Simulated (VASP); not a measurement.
# ZnGeAs2 (P-4m2) in VASP: single point with PBEsol

Aim: the single point of ZnGeAs2 with PBEsol.

Program: VASP 6.6.1. These are calculated values, not measurements. Logs are shortened: lines on timing, memory, paths and dates and some standing lists are left out, and cuts for length are marked.

## Step 1: The cell of the first run

The structure is tetragonal, space group P-4m2 (No. 115). Conventional cell: a = 4.046 Å, b = 4.046 Å, c = 5.752 Å, α = 90.00°, β = 90.00°, γ = 90.00°. Zn (site symmetry -4m2) has 4 As at 2.46 Å within 3.2 Å. Ge (site symmetry -4m2) has 4 As at 2.51 Å within 3.3 Å. Within 3.2 Å of As (site symmetry 2mm) lie 2 Zn at 2.46 Å and 2 Ge at 2.51 Å.

## Step 2: Single point, PBEsol

The input, INCAR:

```
ALGO = Normal ; EDIFF = 1E-6
ENCUT = 500 ; GGA = PS
GGA_COMPAT = False ; ISIF = 2
ISMEAR = 0 ; LASPH = True
LCHARG = False ; LREAL = False
LWAVE = False ; NBANDS = 26
NELM = 120 ; PREC = Accurate
SIGMA = 0.01
```

The input, KPOINTS:

```
Automatic mesh
0
Gamma
  3 3 2
  0.5 0.5 0.5
```

The input, POSCAR:

```
ZnGeAs2
1.0
    4.0455380000      0.0000000000      0.0000000000
    0.0000000000      4.0455380000      0.0000000000
    0.0000000000      0.0000000000      5.7516540000
Zn Ge As
1 1 2
Direct
    0.5000000000      0.5000000000      0.0000000000
    0.0000000000      0.0000000000      0.5000000000
    0.5000000000      0.0000000000      0.7574990000
    0.0000000000      0.5000000000      0.2425010000
```

Potentials or basis: VASP PAW PBE potentials, release 64 (Zn, Ge_d, As).

Command:

```
$ cat potpaw_PBE.64/Zn/POTCAR potpaw_PBE.64/Ge_d/POTCAR potpaw_PBE.64/As/POTCAR > POTCAR
$ mpirun -np 1 vasp_std > vasp.out
```

OUTCAR:

```text
EDIFF = 1E-6
   ENCUT = 500
   GGA = PS
   ISIF = 2
   ISMEAR = 0
   LASPH = True
   LREAL = False
   NELM = 120
   PREC = Accurate

 ion  position               nearest neighbor table
   1  0.500  0.500  0.000-   3 2.46   4 2.46   3 2.46   4 2.46
   2  0.000  0.000  0.500-   3 2.51   4 2.51   4 2.51   3 2.51
   3  0.500  0.000  0.757-   1 2.46   1 2.46   2 2.51   2 2.51
   4  0.000  0.500  0.243-   1 2.46   1 2.46   2 2.51   2 2.51

  LATTYP: Found a simple tetragonal cell.
 ALAT       =     4.0455380000
 C/A-ratio  =     1.4217278394

  Lattice vectors:

 A1 = (   4.0455380000,   0.0000000000,   0.0000000000)
 A2 = (   0.0000000000,   4.0455380000,   0.0000000000)
 A3 = (   0.0000000000,   0.0000000000,   5.7516540000)

Analysis of symmetry for initial positions (statically):
=====================================================================
 Subroutine PRICEL returns:
 Original cell was already a primitive cell.

 Routine SETGRP: Setting up the symmetry group for a
 simple tetragonal supercell.

 Subroutine GETGRP returns: Found  8 space group operations
 (whereof  8 operations were pure point group operations)
 out of a pool of 16 trial point group operations.

The static configuration has the point symmetry D_2d.

Analysis of symmetry for dynamics (positions and initial velocities):
=====================================================================
 Subroutine PRICEL returns:
 Original cell was already a primitive cell.

 Routine SETGRP: Setting up the symmetry group for a
 simple tetragonal supercell.

 Subroutine GETGRP returns: Found  8 space group operations
 (whereof  8 operations were pure point group operations)
 out of a pool of 16 trial point group operations.

The dynamic configuration has the point symmetry D_2d.

 Subroutine INISYM returns: Found  8 space group operations
 (whereof  8 operations are pure point group operations),
 and found     1 'primitive' translations

----------------------------------------------------------------------------------------

                                     Primitive cell

  volume of cell :      94.1337

  direct lattice vectors                    reciprocal lattice vectors
     4.045538000  0.000000000  0.000000000     0.247185912  0.000000000  0.000000000
     0.000000000  4.045538000  0.000000000     0.000000000  0.247185912  0.000000000
     0.000000000  0.000000000  5.751654000     0.000000000  0.000000000  0.173863031

  length of vectors
     4.045538000  4.045538000  5.751654000     0.247185912  0.247185912  0.173863031

  position of ions in fractional coordinates (direct lattice)
     0.500000000  0.500000000  0.000000000
     0.000000000  0.000000000  0.500000000
     0.500000000  0.000000000  0.757499000
     0.000000000  0.500000000  0.242501000

  ion indices of the primitive-cell ions
   primitive index   ion index
                 1           1
                 2           2
                 3           3
                 4           4

----------------------------------------------------------------------------------------

 KPOINTS: Automatic mesh

Automatic generation of k-mesh.
 Grid dimensions read from file:
 generate k-points for:    3    3    2

 Generating k-lattice:

  Cartesian coordinates                     Fractional coordinates (reciprocal lattice)
     0.082395304  0.000000000  0.000000000     0.333333333  0.000000000  0.000000000
     0.000000000  0.082395304  0.000000000     0.000000000  0.333333333  0.000000000
     0.000000000  0.000000000  0.086931516     0.000000000  0.000000000  0.500000000

  Length of vectors
     0.082395304  0.082395304  0.086931516

  Shift w.r.t. Gamma in fractional coordinates (k-lattice)
     0.500000000  0.500000000  0.500000000

 Subroutine IBZKPT returns following result:
 ===========================================

 Found      3 irreducible k-points:

 Following reciprocal coordinates:
            Coordinates               Weight
  0.166667  0.166667  0.250000      8.000000
  0.500000  0.166667  0.250000      8.000000
  0.500000  0.500000  0.250000      2.000000
   k-points           NKPTS =      3   k-points in BZ     NKDIM =      3   number of bands    NBANDS=     26
   number of dos      NEDOS =    301   number of ions     NIONS =      4
   total plane-waves  NPLWV =  37800
   dimension x,y,z NGX =    30 NGY =   30 NGZ =   42
   dimension x,y,z NGXF=    60 NGYF=   60 NGZF=   84
   ions per type =               1   1   2
   NGX,Y,Z   is equivalent  to a cutoff of  12.33, 12.33, 12.14 a.u.
   NGXF,Y,Z  is equivalent  to a cutoff of  24.66, 24.66, 24.28 a.u.
 SYSTEM =  unknown system
   PREC   = accura    normal or accurate (medium, high low for compatibility)
   ISTART =      0    job   : 0-new  1-cont  2-samecut
   ICHARG =      2    charge: 1-file 2-atom 10-const
   ISPIN  =      1    spin polarized calculation?
   LNONCOLLINEAR =      F non collinear calculations
   LSORBIT =      F    spin-orbit coupling
   LASPH  =      T    aspherical Exc in radial PAW
   ENCUT  =  500.0 eV  36.75 Ry    6.06 a.u.   7.38  7.38 10.49*2*pi/ulx,y,z
   NELM   =    120;   NELMIN=  2; NELMDL= -5     # of ELM steps
   EDIFF  = 0.1E-05   stopping-criterion for ELM
   LREAL  =      F    real-space projection
   EDIFFG = 0.1E-04   stopping-criterion for IOM
   NSW    =      0    number of steps for IOM
   IBRION =     -1    ionic relax: 0-MD 1-quasi-New 2-CG
   NFREE  =      0    steps in history (QN), initial steepest desc. (CG)
   ISIF   =      2    stress and relaxation
   ISYM   =      2    0-nonsym 1-usesym 2-fastsym
   POTIM  = 0.5000    time-step for ionic-motion
   TEBEG  =    0.0;   TEEND  =   0.0 temperature during run
   PSTRESS=    0.0 pullay stress
   NELECT =      36.0000    total number of electrons
   NUPDOWN=      -1.0000    fix difference up-down
   EMIN   =  10.00;   EMAX   =-10.00  energy-range for DOS
   EFERMI =   0.00;   METHOD = LEGACY
   ISMEAR =     0;   SIGMA  =   0.01  broadening in eV -4-tet -1-fermi 0-gaus
   EFERMI_NEDOS =   21; number of points for ismear=-14 and -15
   IALGO  =     38    algorithm
   IMIX   =      4    mixing-type and parameters
     AMIX     =   0.40;   BMIX     =  1.00
     AMIX_MAG =   1.60;   BMIX_MAG =  1.00
  volume/ion in A,a.u.               =      23.53       158.81
  Fermi-wavevector in a.u.,A,eV,Ry     =   1.188303  2.245567 19.212300  1.412064
  Thomas-Fermi vector in A             =   2.324436
   LORBIT       =      0    0 simple, 1 ext, 2 COOP (PROOUT), +10 PAW based schemes
   GGA     = PS    functional components
   LHFCALC =     F    Hartree Fock is set to
   AEXX    =    0.0000 exact exchange contribution
   IVDW    =     0    specifies the selected vdW correction
   LEPSILON=     F    determine dielectric tensor
   LRPA    =     F    only Hartree local field effects (RPA)
 non-spin polarized calculation
 Gauss-broadening in eV      SIGMA  =   0.01
  energy-cutoff  :      500.00
  volume of cell :       94.13
 maximum number of plane-waves:      2398
 NGX is ok and might be reduce to    30
   NGX = 15   NGY = 15   NGZ = 21

 number of electron      35.9999982 magnetization

 Free energy of the ion-electron system (eV)
  ---------------------------------------------------
  ext. energy  EPLUGINS =         0.00000000
  ---------------------------------------------------
  free energy    TOTEN  =       -17.36071745 eV

  energy without entropy =      -17.36071745  energy(sigma->0) =      -17.36071745

 E-fermi :   2.6322     XC(G=0):  -9.5618

 val. band max:        2.5304026918   @ k =   0.1667   0.1667   0.2500
 cond. band min:       4.3563050293   @ k =   0.5000   0.1667   0.2500
 fundamental gap:      1.8259023375
 Fermi energy:         2.6322350859

 k-point     1 :       0.1667    0.1667    0.2500
  band No.  band energies     occupation
      1     -21.9681      2.00000
      2     -21.9599      2.00000
      3     -21.9595      2.00000
      4     -21.9451      2.00000
      5     -21.9414      2.00000
      6      -9.3591      2.00000
      7      -7.8867      2.00000
      8      -4.4302      2.00000
      9      -3.8576      2.00000
     10      -3.8137      2.00000
     11      -3.7155      2.00000
     12      -3.6977      2.00000
     13      -3.2608      2.00000
     14      -0.8615      2.00000
     15      -0.0407      2.00000
     16       0.2648      2.00000
     17       1.6309      2.00000
     18       2.5304      2.00000
     19       4.5707      0.00000
     20       5.7187      0.00000
     21       6.2710      0.00000
     22       6.6329      0.00000
     23       7.9933      0.00000
     24       8.2409      0.00000
     25       8.6651      0.00000
     26      10.8335      0.00000

 k-point     2 :       0.5000    0.1667    0.2500
  band No.  band energies     occupation
      1     -21.9638      2.00000
      2     -21.9630      2.00000
      3     -21.9592      2.00000
      4     -21.9462      2.00000
      5     -21.9403      2.00000
      6      -8.5261      2.00000
      7      -7.8842      2.00000
      8      -5.0004      2.00000
      9      -3.8424      2.00000
     10      -3.7995      2.00000
     11      -3.7513      2.00000
     12      -3.6221      2.00000
     13      -3.4374      2.00000
     14      -2.0504      2.00000
     15      -0.4033      2.00000
     16       0.6619      2.00000
     17       0.7017      2.00000
     18       1.8689      2.00000
     19       4.3563      0.00000
     20       5.8589      0.00000
     21       6.1727      0.00000
     22       7.7741      0.00000
     23       8.2896      0.00000
     24       9.2428      0.00000
     25       9.2840      0.00000
     26       9.8779      0.00000

 k-point     3 :       0.5000    0.5000    0.2500
  band No.  band energies     occupation
      1     -21.9628      2.00000
      2     -21.9628      2.00000
      3     -21.9585      2.00000
      4     -21.9473      2.00000
      5     -21.9395      2.00000
      6      -7.5672      2.00000
      7      -7.5672      2.00000
      8      -5.9751      2.00000
      9      -3.7997      2.00000
     10      -3.7827      2.00000
     11      -3.6645      2.00000
     12      -3.5783      2.00000
     13      -3.5783      2.00000
     14      -1.9168      2.00000
     15      -0.8690      2.00000
     16      -0.0951      2.00000
     17      -0.0951      2.00000
     18       0.6826      2.00000
     19       4.5116      0.00000
     20       5.2989      0.00000
     21       5.2989      0.00000
     22       6.6634      0.00000
     23       9.6836      0.00000
     24      10.5858      0.00000
     25      10.5858      0.00000
     26      11.9829      0.00000

------------------------ aborting loop because EDIFF is reached ----------------------------------------

  FORCE on cell =-STRESS in cart. coord.  units (eV):
  Direction    XX          YY          ZZ          XY          YZ          ZX
  --------------------------------------------------------------------------------------
  -------------------------------------------------------------------------------------
  Total       -2.6570246     -2.6570246     -0.9589922      0.0000000     -0.0000000      0.0000000
  in kB      -45.2231535    -45.2231535    -16.3222608      0.0000000     -0.0000000      0.0000000
  external PRESSURE =     -35.5895226 kB  Pullay stress =       0.0000000 kB

 VOLUME and BASIS-vectors are now :
 -----------------------------------------------------------------------------
  energy-cutoff  :      500.00
  volume of cell :       94.13
      direct lattice vectors                 reciprocal lattice vectors
     4.045538000  0.000000000  0.000000000     0.247185912  0.000000000  0.000000000
     0.000000000  4.045538000  0.000000000     0.000000000  0.247185912  0.000000000
     0.000000000  0.000000000  5.751654000     0.000000000  0.000000000  0.173863031

 POSITION                                       TOTAL-FORCE (eV/Angst)
 -----------------------------------------------------------------------------------
      2.02277      2.02277      0.00000        -0.000000      0.000000      0.000000
      0.00000      0.00000      2.87583        -0.000000     -0.000000      0.000000
      2.02277      0.00000      4.35687         0.000000     -0.000000      0.115353
      0.00000      2.02277      1.39478         0.000000     -0.000000     -0.115353
 -----------------------------------------------------------------------------------
    total drift:                                0.000000      0.000000      0.000000

  FREE ENERGIE OF THE ION-ELECTRON SYSTEM (eV)
  ---------------------------------------------------
  free  energy   TOTEN  =       -17.3607174468 eV

  energy  without entropy=      -17.3607174468  energy(sigma->0) =      -17.36071745
```

Run time: 9.1 s. Hardware: 1 thread of Intel Xeon Platinum 8375C at 2.90GHz (Ice Lake), shared host; peak memory 0.18 GiB.

What came out:

```
Free energy            : -17.3607 eV
Pressure               : -3.6 GPa
Largest force          : 0.115 eV/Å
Band gap on the k mesh : 1.83 eV, indirect (least direct gap 2.04 eV)
```

Forces on the atoms (eV/Å):
```
Zn   0.000  0.000  0.000
Ge   0.000  0.000  0.000
As   0.000  0.000  0.115
As   0.000  0.000 -0.115
```

Stress tensor (GPa, compression positive):
```
-4.52  0.00  0.00
 0.00 -4.52  0.00
 0.00  0.00 -1.63
```

Levels at points of the mesh, in eV from the valence-band top:
| k point | band 16 | band 17 | band 18 | band 19 | band 20 | band 21 |
| --- | --- | --- | --- | --- | --- | --- |
| (0.17, 0.17, 0.25) | -2.27 | -0.90 | 0.00 | 2.04 | 3.19 | 3.74 |

Caveat: the k points lie up to 0.55 Å⁻¹ apart; the PAW data sets were made with another functional, which shifts forces and pressure a little. A k mesh can miss the band edges.
